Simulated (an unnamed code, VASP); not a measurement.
# Cross-check of Be32C15 (V_C) between VASP and the unnamed code, part 2 of 2

Wanted: the spread between two codes on one cell, functional and k mesh. The cell is taken from a series of runs on this material, whose earlier steps may have relaxed, scaled, displaced or heated it; both programs get it as it stands.

VASP 6.6.1 and the unnamed code.

So far: Set-up; the unnamed code: single point, PBE0.

In doubt: the hybrid run may have settled on a false gap or state (step 2), so the values of those runs are not to be relied on; a hybrid run on one k-point (step 2), which bears on gaps, levels and energies.

### Step 3. VASP: single point, PBE0

Level of this step: PBE0; plane waves and PAW (Be, C) (VASP).

The same cell, functional and mesh now go to VASP, with its own data sets.

Lines of VASP's logs that name or quote its potential files are left out.

The run reads the wave functions of an earlier VASP run, which isn't shown here.

INCAR

```
SYSTEM = Be32C15
PREC = Accurate
ENCUT = 520
EDIFF = 1E-06
NELM = 100
ISMEAR = 0
SIGMA = 0.01
LREAL = Auto
ALGO = Normal
LHFCALC = .TRUE.
AEXX = 0.25
GGA = PE
LASPH = .TRUE.
NBANDS = 94
PRECFOCK = Fast
LORBIT = 11
LWAVE = .FALSE.
LCHARG = .FALSE.
ISIF = 2
```

POSCAR

```
Be32C15
1.0
   -4.3283941192      4.3283941192      4.3283941192
    4.3283941192     -4.3283941192      4.3283941192
    4.3283941192      4.3283941192     -4.3283941192
Be C
32 15
Direct
    0.9972418413      0.9944870552      0.2465124390
    0.0042732705      0.2497679571      0.9984685870
    0.9957976970      0.4938656183      0.7460850877
    0.0028419773      0.7488012104      0.4976401059
    0.2393371329      0.9913884458      0.9894390073
    0.2482362722      0.2496752313      0.7543219438
    0.2525532400      0.5050319409      0.5017317573
    0.2484566531      0.7507250250      0.2539503082
    0.4961748579      0.9943502575      0.7473404517
    0.5024595130      0.2498308456      0.5109486876
    0.4976247265      0.5080468905      0.2478110182
    0.5038361815      0.7507957912      0.9986683120
    0.7517418735      0.0056235690      0.5018745065
    0.7606997731      0.2496891670      0.2524628291
    0.7516204419      0.5050817858      0.0027491176
    0.7474703501      0.7487132368      0.7529600006
    0.0041856020      0.0055584560      0.7542739144
    0.9957246151      0.2496802412      0.5018678948
    0.0028470882      0.5050456067      0.2538454399
    0.9972167404      0.7506776843      0.0027227881
    0.2484204710      0.9944893922      0.4976656063
    0.2393403645      0.2497979504      0.2478909359
    0.2483172175      0.4939311841      0.9985421131
    0.2525622653      0.7507405545      0.7474690487
    0.5023984669      0.9913559627      0.2524970224
    0.4976359232      0.2496613217      0.9893667400
    0.5037569141      0.5049953912      0.7529035666
    0.4962827103      0.7486759238      0.5017069415
    0.7474503218      0.9944489051      0.9986222803
    0.7517536579      0.2497992338      0.7461281519
    0.7607471425      0.5081620367      0.5109714667
    0.7516452537      0.7488418378      0.2465134639
    0.0059372557      0.0038150502      0.0019935195
    0.0000110622      0.2497421084      0.7501943644
    0.9941116918      0.4956713206      0.4983582977
    0.0000155340      0.7497546896      0.2501827187
    0.2518301900      0.0037628013      0.7560167736
    0.2541669488      0.2498029238      0.4961124573
    0.2518643941      0.4957486406      0.2479894939
    0.2541607847      0.7579570085      0.0042649565
    0.5022719810      0.0038168357      0.4983541019
    0.4977963530      0.4956754884      0.0020232733
    0.5000340216      0.7497625727      0.7501906485
    0.7482049541      0.0037896456      0.2523991079
    0.7458588671      0.2496834864      0.0042221579
    0.7482192754      0.4957374505      0.7443479056
    0.7458950981      0.7415638059      0.4961052970
```

KPOINTS

```
Automatic mesh
0
Gamma
1 1 1
0 0 0
```

Potentials, in the order of the species: Be and C (PBE family, release 64).

On the command line:

```sh
export OMP_NUM_THREADS=3
mpirun -np 1 vasp_gam
```

Numbers of over 12 decimals in the logs are rounded to 6 here.

The program printed:

```text
[banner, memory and clock lines left out]
running    1 mpi-ranks, on    1 nodes
[...]
Offloading initialized ...    1 GPUs detected
[...]
LDA part: xc-table for (Slater+PW92), standard interpolation
 found WAVECAR, reading the header
 POSCAR, INCAR and KPOINTS ok, starting setup
[...]
reading WAVECAR
 the WAVECAR file was read successfully
 initial charge from wavefunction
 entering main loop
       N       E                     dE             d eps       ncg     rms          rms(c)
DAV:   1    -0.301650075957E+03   -0.30165E+03   -0.31126E+00   200   0.754E+00    0.169E+00
DAV:   2    -0.301672747729E+03   -0.22672E-01   -0.44487E-02   232   0.789E-01    0.122E+00
DAV:   3    -0.301667423855E+03    0.53239E-02   -0.31408E-03   224   0.176E-01    0.688E-01
DAV:   4    -0.301665465183E+03    0.19587E-02   -0.80941E-04   224   0.103E-01    0.386E-01
[...]
DAV:   9    -0.301664525897E+03    0.54281E-05   -0.22897E-06   160   0.600E-03    0.214E-02
DAV:  10    -0.301664524828E+03    0.10692E-05   -0.11456E-06   136   0.424E-03    0.117E-02
DAV:  11    -0.301664524992E+03   -0.16397E-06   -0.35196E-07   136   0.251E-03
   1 F= -.30166452E+03 E0= -.30166452E+03  d E =-.411109E-59
```

Hardware: 1 × NVIDIA H100 80GB HBM3 (shared with other runs) with 1 MPI rank × 3 threads of AMD EPYC 7R13 (Zen 3), shared host.

OUTCAR, selected parts (step 3):

```text
  Total       -2.1207416    -11.4992037     -1.8311207     -0.0019652     -0.0003808     -0.0054140
  in kB      -10.4750944    -56.7986434     -9.0445543     -0.0097066     -0.0018807     -0.0267418
  external PRESSURE =     -25.4394307 kB  Pullay stress =       0.0000000 kB

 POSITION                                       TOTAL-FORCE (eV/Angst)
 -----------------------------------------------------------------------------------
      1.05508      1.07893      7.55398        -0.000896      0.004996      0.006804
      5.38436      3.25917     -3.22218        -0.000450      0.000288      0.000023
      1.05679      5.40191      3.21850        -0.004705      0.000855     -0.000725
      5.38279     -1.07482      1.09943         0.002129     -0.004750     -0.009520
      7.53786      1.02751      1.04438        -0.067963     -0.056584     -0.070271
      3.27123      3.25877     -1.10985         0.003692      0.001213     -0.001183
      3.26452      1.07887      1.10743        -0.006868      0.005950     -0.002122
      3.27321     -1.07482      3.22566        -0.002995     -0.005519      0.006829
      5.39108      1.07848      3.21680         0.008891      0.007343      0.002323
      1.11811      3.30506      1.04462         0.066327      0.057173     -0.071710
      1.11773      1.02751      3.28032         0.070266     -0.055607      0.069660
      5.39157      3.25369      1.10791         0.004926     -0.005427     -0.004526
     -1.05718      5.40180      1.10587         0.003434      0.001481     -0.000191
     -1.11910      3.30461      3.28060        -0.066134      0.057679      0.069647
[...]
-----------------------------------------------------------------------------------
    total drift:                                0.006278     -0.026901      0.041618

  FREE ENERGIE OF THE ION-ELECTRON SYSTEM (eV)
  ---------------------------------------------------
  free  energy   TOTEN  =      -301.6645249918 eV

  energy  without entropy=     -301.6645249918  energy(sigma->0) =     -301.66452499

[... 3 further parts left out ...]
[key lines of the parts left out:]
E-fermi :   7.9740
```

The run ends at a pressure of -2.54 GPa, with forces up to 0.11 eV/Å.

### Step 4. Side by side

Known differences besides the potentials themselves: exact exchange at q = 0 is treated differently, which shows on coarse meshes; VASP keeps PBE cores, the unnamed code makes them for the functional; fixed occupations in the unnamed code, narrow Gaussian smearing in VASP; the cutoff is 420 eV in the unnamed code and 520 eV in VASP (PREC = Accurate, projectors in real space); VASP takes a coarser grid for exact exchange (PRECFOCK = Fast). Total energies have different zeros and are not compared.

Compared:

```tsv
quantity	unnamed code	VASP	difference
gap on the k mesh (eV)	1.510	1.760	-0.250
```

Forces on 8 of the 47 atoms, those with the largest forces and the largest differences (eV/Å; atoms numbered as in POSCAR):

```tsv
atom	unnamed code x, y, z	VASP x, y, z
Be5	-0.087, -0.076, -0.089	-0.068, -0.057, -0.070
Be10	0.085, 0.075, -0.090	0.066, 0.057, -0.072
Be11	0.089, -0.075, 0.089	0.070, -0.056, 0.070
Be14	-0.085, 0.076, 0.089	-0.066, 0.058, 0.070
Be22	0.086, -0.077, -0.087	0.067, -0.058, -0.069
Be25	-0.085, 0.076, -0.088	-0.066, 0.058, -0.070
Be26	-0.086, -0.077, 0.087	-0.067, -0.057, 0.068
Be31	0.085, 0.075, 0.089	0.066, 0.057, 0.070
```

The forces differ by 11 meV/Å r.m.s., which is 36.6 % of the r.m.s. force of 0.029 eV/Å (both taken over all components). A gap on the mesh is an upper bound, since the band edges may lie between its points.

### Step 5. Outcome

```json
{"difference in gap on the k mesh (single point, PBE0)": "-0.25 eV", "r.m.s. force difference (single point, PBE0)": "11 meV/Å"}
```

What this shows: The difference in gap on the k mesh is -0.25 eV (single point, PBE0), beyond the 0.08 eV picked in this series as the mark of a large difference. What causes the difference of the single point, PBE0 pair stays open here. Such differences can come from data sets, numerical settings and the points named under the comparisons, not from the functional's error against experiment.

[Lines on the potential files, build, host, timing and source positions are cut from VASP's logs without a mark.]

[Logs are printed without paths, hosts, clocks, repeated set-up lines and the standing remarks that a program may print on its own settings, such as how far it seeks lower states.]

[Hosts, paths, dates, database ids (printed as entryN), source tags and the programs' standing remarks are cut or masked in the printed files.]

[VASP runs that did not converge can be left out without a line of their own.]
